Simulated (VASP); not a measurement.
# Cu3Pd (Pm-3m) in VASP: a series of runs

Runs on Cu3Pd. Level: BLYP. Tasks: single point, relaxation of cell and atoms.

Everything below comes from runs of VASP 6.6.1. Logs are shortened: lines on timing, memory, paths and dates and some standing lists are left out, and cuts for length are marked.

## (1) The crystal as given

Symmetry: Pm-3m, No. 221, cubic system. The conventional cell has a = 3.795 Å, b = 3.795 Å, c = 3.795 Å, α = 90.00°, β = 90.00°, γ = 90.00°. Cu (site symmetry 4/mmm) is surrounded by 8 Cu at 2.68 Å and 4 Pd at 2.68 Å. Pd (site symmetry m-3m) is surrounded by 12 Cu at 2.68 Å.

## (2) Single point, BLYP

INCAR

```
SYSTEM = Cu3Pd
AGGAC = 1.0 ; AGGAX = 1.0
ALDAC = 0.0 ; ALDAX = 1.0
ALGO = Fast ; EDIFF = 1E-6
ENCUT = 520 ; GGA = B5
ISIF = 2 ; ISMEAR = 0
LASPH = .True. ; LCHARG = .False.
LREAL = .False. ; LWAVE = .False.
NBANDS = 30 ; NELM = 80
PREC = Accurate ; SIGMA = 0.1
```

KPOINTS

```
k-points
0
Gamma
  10 10 10
  0 0 0
```

POSCAR

```
Cu3Pd
1.0
    3.7953718810      0.0000000000      0.0000000000
    0.0000000000      3.7953718810      0.0000000000
    0.0000000000      0.0000000000      3.7953718810
Cu Pd
3 1
Direct
    0.0000000000      0.5000000000      0.5000000000
    0.5000000000      0.0000000000      0.5000000000
    0.5000000000      0.5000000000      0.0000000000
    0.0000000000      0.0000000000      0.0000000000
```

Potentials or basis: VASP PAW PBE potentials, release 64 (Cu, Pd).

Run with:

```
$ cat potpaw_PBE.64/Cu/POTCAR potpaw_PBE.64/Pd/POTCAR > POTCAR
$ mpirun -np 1 vasp_std > vasp.out
```

OUTCAR:

```text
SYSTEM = Cu3Pd
   EDIFF = 1E-6
   ENCUT = 520
   GGA = B5
   ISIF = 2
   ISMEAR = 0
   LASPH = .True.
   LREAL = .False.
   NELM = 80
   PREC = Accurate

 ion  position               nearest neighbor table
   1  0.000  0.500  0.500-   2 2.68   3 2.68   4 2.68   3 2.68   4 2.68   2 2.68   4 2.68   4 2.68
                             2 2.68   3 2.68   3 2.68   2 2.68
   2  0.500  0.000  0.500-   1 2.68   3 2.68   4 2.68   3 2.68   4 2.68   1 2.68   3 2.68   3 2.68
                             1 2.68   4 2.68   4 2.68   1 2.68
   3  0.500  0.500  0.000-   1 2.68   2 2.68   4 2.68   1 2.68   2 2.68   2 2.68   4 2.68   2 2.68
                             1 2.68   4 2.68   1 2.68   4 2.68
   4  0.000  0.000  0.000-   1 2.68   2 2.68   3 2.68   1 2.68   2 2.68   1 2.68   3 2.68   1 2.68
                             2 2.68   3 2.68   2 2.68   3 2.68

  LATTYP: Found a simple cubic cell.
 ALAT       =     3.7953718810

  Lattice vectors:

 A1 = (   3.7953718810,   0.0000000000,   0.0000000000)
 A2 = (   0.0000000000,   3.7953718810,   0.0000000000)
 A3 = (   0.0000000000,   0.0000000000,   3.7953718810)

Analysis of symmetry for initial positions (statically):
=====================================================================
 Subroutine PRICEL returns:
 Original cell was already a primitive cell.

 Routine SETGRP: Setting up the symmetry group for a
 simple cubic supercell.

 Subroutine GETGRP returns: Found 48 space group operations
 (whereof 48 operations were pure point group operations)
 out of a pool of 48 trial point group operations.

The static configuration has the point symmetry O_h .

Analysis of symmetry for dynamics (positions and initial velocities):
=====================================================================
 Subroutine PRICEL returns:
 Original cell was already a primitive cell.

 Routine SETGRP: Setting up the symmetry group for a
 simple cubic supercell.

 Subroutine GETGRP returns: Found 48 space group operations
 (whereof 48 operations were pure point group operations)
 out of a pool of 48 trial point group operations.

The dynamic configuration has the point symmetry O_h .

 Subroutine INISYM returns: Found 48 space group operations
 (whereof 48 operations are pure point group operations),
 and found     1 'primitive' translations

----------------------------------------------------------------------------------------

                                     Primitive cell

  volume of cell :      54.6718

  direct lattice vectors                    reciprocal lattice vectors
     3.795371881  0.000000000  0.000000000     0.263478792  0.000000000  0.000000000
     0.000000000  3.795371881  0.000000000     0.000000000  0.263478792  0.000000000
     0.000000000  0.000000000  3.795371881     0.000000000  0.000000000  0.263478792

  length of vectors
     3.795371881  3.795371881  3.795371881     0.263478792  0.263478792  0.263478792

  position of ions in fractional coordinates (direct lattice)
     0.000000000  0.500000000  0.500000000
     0.500000000  0.000000000  0.500000000
     0.500000000  0.500000000  0.000000000
     0.000000000  0.000000000  0.000000000

  ion indices of the primitive-cell ions
   primitive index   ion index
                 1           1
                 2           2
                 3           3
                 4           4

----------------------------------------------------------------------------------------

 KPOINTS: k-points

Automatic generation of k-mesh.
 Grid dimensions read from file:
 generate k-points for:   10   10   10

 Generating k-lattice:

  Cartesian coordinates                     Fractional coordinates (reciprocal lattice)
     0.026347879  0.000000000  0.000000000     0.100000000  0.000000000  0.000000000
     0.000000000  0.026347879  0.000000000     0.000000000  0.100000000  0.000000000
     0.000000000  0.000000000  0.026347879     0.000000000  0.000000000  0.100000000

  Length of vectors
     0.026347879  0.026347879  0.026347879

  Shift w.r.t. Gamma in fractional coordinates (k-lattice)
     0.000000000  0.000000000  0.000000000

 Subroutine IBZKPT returns following result:
 ===========================================

 Found     56 irreducible k-points:

 Following reciprocal coordinates:
            Coordinates               Weight
  0.000000  0.000000  0.000000      1.000000
  0.100000  0.000000  0.000000      6.000000
  0.200000  0.000000  0.000000      6.000000
  0.300000  0.000000  0.000000      6.000000
  0.400000  0.000000  0.000000      6.000000
  0.500000  0.000000  0.000000      3.000000
[... 16 lines left out ...]
  0.200000  0.100000  0.100000     24.000000
  0.300000  0.100000  0.100000     24.000000
 [... further k-points ...]
   k-points           NKPTS =     56   k-points in BZ     NKDIM =     56   number of bands    NBANDS=     30
   number of dos      NEDOS =    301   number of ions     NIONS =      4
   total plane-waves  NPLWV =  21952
   dimension x,y,z NGX =    28 NGY =   28 NGZ =   28
   dimension x,y,z NGXF=    56 NGYF=   56 NGZF=   56
   ions per type =               3   1
   NGX,Y,Z   is equivalent  to a cutoff of  12.26, 12.26, 12.26 a.u.
   NGXF,Y,Z  is equivalent  to a cutoff of  24.53, 24.53, 24.53 a.u.
 SYSTEM =  Cu3Pd
   PREC   = accura    normal or accurate (medium, high low for compatibility)
   ISTART =      0    job   : 0-new  1-cont  2-samecut
   ICHARG =      2    charge: 1-file 2-atom 10-const
   ISPIN  =      1    spin polarized calculation?
   LNONCOLLINEAR =      F non collinear calculations
   LSORBIT =      F    spin-orbit coupling
   LASPH  =      T    aspherical Exc in radial PAW
   ENCUT  =  520.0 eV  38.22 Ry    6.18 a.u.   7.06  7.06  7.06*2*pi/ulx,y,z
   NELM   =     80;   NELMIN=  2; NELMDL= -5     # of ELM steps
   EDIFF  = 0.1E-05   stopping-criterion for ELM
   LREAL  =      F    real-space projection
   EDIFFG = 0.1E-04   stopping-criterion for IOM
   NSW    =      0    number of steps for IOM
   IBRION =     -1    ionic relax: 0-MD 1-quasi-New 2-CG
   NFREE  =      0    steps in history (QN), initial steepest desc. (CG)
   ISIF   =      2    stress and relaxation
   ISYM   =      2    0-nonsym 1-usesym 2-fastsym
   POTIM  = 0.5000    time-step for ionic-motion
   TEBEG  =    0.0;   TEEND  =   0.0 temperature during run
   PSTRESS=    0.0 pullay stress
   NELECT =      43.0000    total number of electrons
   NUPDOWN=      -1.0000    fix difference up-down
   EMIN   =  10.00;   EMAX   =-10.00  energy-range for DOS
   EFERMI =   0.00;   METHOD = LEGACY
   ISMEAR =     0;   SIGMA  =   0.10  broadening in eV -4-tet -1-fermi 0-gaus
   EFERMI_NEDOS =   21; number of points for ismear=-14 and -15
   IALGO  =     68    algorithm
   IMIX   =      4    mixing-type and parameters
     AMIX     =   0.40;   BMIX     =  1.00
     AMIX_MAG =   1.60;   BMIX_MAG =  1.00
  volume/ion in A,a.u.               =      13.67        92.24
  Fermi-wavevector in a.u.,A,eV,Ry     =   1.511158  2.855675 31.070259  2.283600
  Thomas-Fermi vector in A             =   2.621253
   LORBIT       =      0    0 simple, 1 ext, 2 COOP (PROOUT), +10 PAW based schemes
   GGA     = B5    functional components
   LHFCALC =     F    Hartree Fock is set to
   AEXX    =    0.0000 exact exchange contribution
   IVDW    =     0    specifies the selected vdW correction
   LEPSILON=     F    determine dielectric tensor
   LRPA    =     F    only Hartree local field effects (RPA)
 non-spin polarized calculation
 RMM-DIIS sequential band-by-band and
 Gauss-broadening in eV      SIGMA  =   0.10
  energy-cutoff  :      520.00
  volume of cell :       54.67
 maximum number of plane-waves:      1492
   NGX = 15   NGY = 15   NGZ = 15

 number of electron      42.9999931 magnetization

 Free energy of the ion-electron system (eV)
  ---------------------------------------------------
  ext. energy  EPLUGINS =         0.00000000
  ---------------------------------------------------
  free energy    TOTEN  =       -13.77067920 eV

  energy without entropy =      -13.76519481  energy(sigma->0) =      -13.76793701

 E-fermi :   7.4626     XC(G=0): -11.7636

 val. band max:        7.4578401422   @ k =   0.5000   0.5000   0.1000
 cond. band min:       7.5007493105   @ k =   0.5000   0.5000   0.2000
 fundamental gap:      0.0429091683
 Fermi energy:         7.4625787030

 k-point     1 :       0.0000    0.0000    0.0000
  band No.  band energies     occupation
      1      -0.4030      2.00000
      2       2.9182      2.00000
      3       2.9182      2.00000
      4       3.5186      2.00000
      5       3.5186      2.00000
      6       3.5186      2.00000
[... 22 lines left out ...]
     29      19.1492      0.00000
     30      19.1492      0.00000

 k-point     2 :       0.1000    0.0000    0.0000
  band No.  band energies     occupation
      1      -0.2890      2.00000
      2       2.9612      2.00000
      3       2.9708      2.00000
      4       3.5492      2.00000
      5       3.5559      2.00000
      6       3.5559      2.00000
[... 22 lines left out ...]
     29      19.0105      0.00000
     30      19.0105      0.00000

 k-point     3 :       0.2000    0.0000    0.0000
  band No.  band energies     occupation
      1       0.0481      2.00000
      2       3.0534      2.00000
      3       3.1180      2.00000
      4       3.6377      2.00000
      5       3.6677      2.00000
      6       3.6677      2.00000
[... 22 lines left out ...]
     29      18.2442      0.00000
     30      18.3394      0.00000

 k-point     4 :       0.3000    0.0000    0.0000
  band No.  band energies     occupation
      1       0.5913      2.00000
      2       3.0597      2.00000
      3       3.3244      2.00000
      4       3.7727      2.00000
      5       3.8528      2.00000
      6       3.8528      2.00000
[... 616 lines left out ...]
     29      18.1177      0.00000
     30      19.0487      0.00000

 k-point    23 :       0.2000    0.1000    0.1000
  band No.  band energies     occupation
      1       0.2657      2.00000
      2       3.1620      2.00000
      3       3.2014      2.00000
      4       3.6865      2.00000
      5       3.7103      2.00000
      6       3.7483      2.00000
[... 22 lines left out ...]
     29      18.0621      0.00000
     30      18.9671      0.00000

 k-point    24 :       0.3000    0.1000    0.1000
  band No.  band energies     occupation
      1       0.7962      2.00000
      2       3.1819      2.00000
      3       3.4039      2.00000
      4       3.8174      2.00000
      5       3.8656      2.00000
      6       3.9103      2.00000
[... 22 lines left out ...]
     29      19.2458      0.00000
     30      19.5863      0.00000

 [... further k-points ...]
[... 5 lines left out ...]
  --------------------------------------------------------------------------------------
  -------------------------------------------------------------------------------------
  Total        0.2854137      0.2854137      0.2854137     -0.0000000     -0.0000000      0.0000000
  in kB        8.3641606      8.3641606      8.3641606     -0.0000000     -0.0000000      0.0000000
  external PRESSURE =       8.3641606 kB  Pullay stress =       0.0000000 kB

 VOLUME and BASIS-vectors are now :
 -----------------------------------------------------------------------------
  energy-cutoff  :      520.00
  volume of cell :       54.67
      direct lattice vectors                 reciprocal lattice vectors
     3.795371881  0.000000000  0.000000000     0.263478792  0.000000000  0.000000000
     0.000000000  3.795371881  0.000000000     0.000000000  0.263478792  0.000000000
     0.000000000  0.000000000  3.795371881     0.000000000  0.000000000  0.263478792

 POSITION                                       TOTAL-FORCE (eV/Angst)
 -----------------------------------------------------------------------------------
      0.00000      1.89769      1.89769         0.000000      0.000000      0.000000
      1.89769      0.00000      1.89769         0.000000      0.000000      0.000000
      1.89769      1.89769      0.00000         0.000000      0.000000      0.000000
      0.00000      0.00000      0.00000         0.000000      0.000000      0.000000
 -----------------------------------------------------------------------------------
    total drift:                                0.000000      0.000000      0.000000

  FREE ENERGIE OF THE ION-ELECTRON SYSTEM (eV)
  ---------------------------------------------------
  free  energy   TOTEN  =       -13.7706792020 eV

  energy  without entropy=      -13.7651948143  energy(sigma->0) =      -13.76793701
```

It took 61 s on 1 thread of Intel Xeon 6975P-C (Granite Rapids), shared host; peak memory 0.21 GiB.

What came out:

| Quantity | Value |
| --- | --- |
| Free energy | -13.7707 eV |
| Pressure | 0.8 GPa |
| Band gap on the k mesh | none (metal or under the smearing width) |

Caveat: the PAW data sets were made with another functional, which shifts forces and pressure a little.

## (3) Relaxation of cell and atoms, BLYP

This run uses another cell than the first one, of 12.89 Å³/atom, 0.943 times its volume.

INCAR

```
AGGAC = 1.0 ; AGGAX = 1.0
ALDAC = 0.0 ; ALDAX = 1.0
ALGO = Fast ; EDIFF = 1E-6
EDIFFG = -0.005 ; ENCUT = 600
GGA = B5 ; IBRION = 2
ISIF = 3 ; ISMEAR = 0
LASPH = T ; LCHARG = F
LREAL = F ; LWAVE = F
NELM = 80 ; NSW = 80
PREC = Accurate ; SIGMA = 0.1
```

KPOINTS

```
k-points
0
Gamma
  10 10 10
```

POSCAR

```
Cu3Pd
1.0
    3.7220000000      0.0000000000      0.0000000000
    0.0000000000      3.7220000000      0.0000000000
    0.0000000000      0.0000000000      3.7220000000
Cu Pd
3 1
Direct
    0.0000000000      0.5000000000      0.5000000000
    0.5000000000      0.0000000000      0.5000000000
    0.5000000000      0.5000000000      0.0000000000
    0.0000000000      0.0000000000      0.0000000000
```

Potentials or basis: VASP PAW PBE potentials, release 64 (Cu, Pd).

Run with:

```
$ cat potpaw_PBE.64/Cu/POTCAR potpaw_PBE.64/Pd/POTCAR > POTCAR
$ mpirun -np 1 vasp_std > vasp.out
```

Wall time 5.2 min (1 thread of Intel Xeon 6975P-C (Granite Rapids), shared host); peak memory 0.22 GiB.

Results (log left out):

```yaml
Free_energy: -13.7696 eV
Relaxed_volume: 13.72 Å³/atom
Relaxed_cell: a = 3.801 Å, b = 3.801 Å, c = 3.801 Å, α = 90.00°, β = 90.00°, γ = 90.00°
Space_group_after_relaxing_to_0.05_Å: Pm-3m (No. 221)
Energy_gained_by_relaxing: 21.8 meV/atom
Ionic_steps: 6
Pressure_after_relaxing: 0.0 GPa
Band_gap_on_the_k_mesh: none (metal or under the smearing width)
```

The path:
```csv
step,energy change (eV),largest force (eV/Å),pressure (GPa),volume (Å³)
1,0.0000,0.0000,8.60,51.56
2,-0.0628,0.0000,-3.80,56.90
3,-0.0872,0.0000,0.38,54.96
4,-0.0869,0.0000,-0.40,55.13
5,-0.0871,0.0000,-0.23,55.04
6,-0.0872,0.0000,0.03,54.90
```

Final structure:
```xyz
4
Lattice="3.8006 0.0000 0.0000 0.0000 3.8006 0.0000 0.0000 0.0000 3.8006" Properties=species:S:1:pos:R:3 pbc="T T T"
Cu    0.0000    1.9003    1.9003
Cu    1.9003    0.0000    1.9003
Cu    1.9003    1.9003    0.0000
Pd    3.8006    3.8006    3.8006
```

Levels at points of the mesh, in eV from the Fermi level:
| k point | band 17 | band 18 | band 19 | band 20 | band 21 | band 22 | band 23 | band 24 | band 25 |
| --- | --- | --- | --- | --- | --- | --- | --- | --- | --- |
| (0.00, 0.00, 0.00) | -0.86 | -0.86 | -0.47 | -0.47 | -0.47 | 2.29 | 2.29 | 2.29 | 7.53 |
| (0.50, 0.00, 0.00) | -1.73 | -1.57 | -1.39 | -1.20 | -1.17 | -0.49 | 6.76 | 6.76 | 6.88 |
| (0.50, 0.50, 0.00) | -1.77 | -1.75 | -1.51 | -1.51 | -0.02 | -0.02 | 1.00 | 1.12 | 8.96 |
| (0.50, 0.50, 0.50) | -0.92 | -0.92 | -0.77 | -0.77 | -0.31 | 0.29 | 0.29 | 0.29 | 4.34 |

Caveat: the PAW data sets were made with another functional, which shifts forces and pressure a little. Zero-point motion and thermal expansion aren't in these numbers.
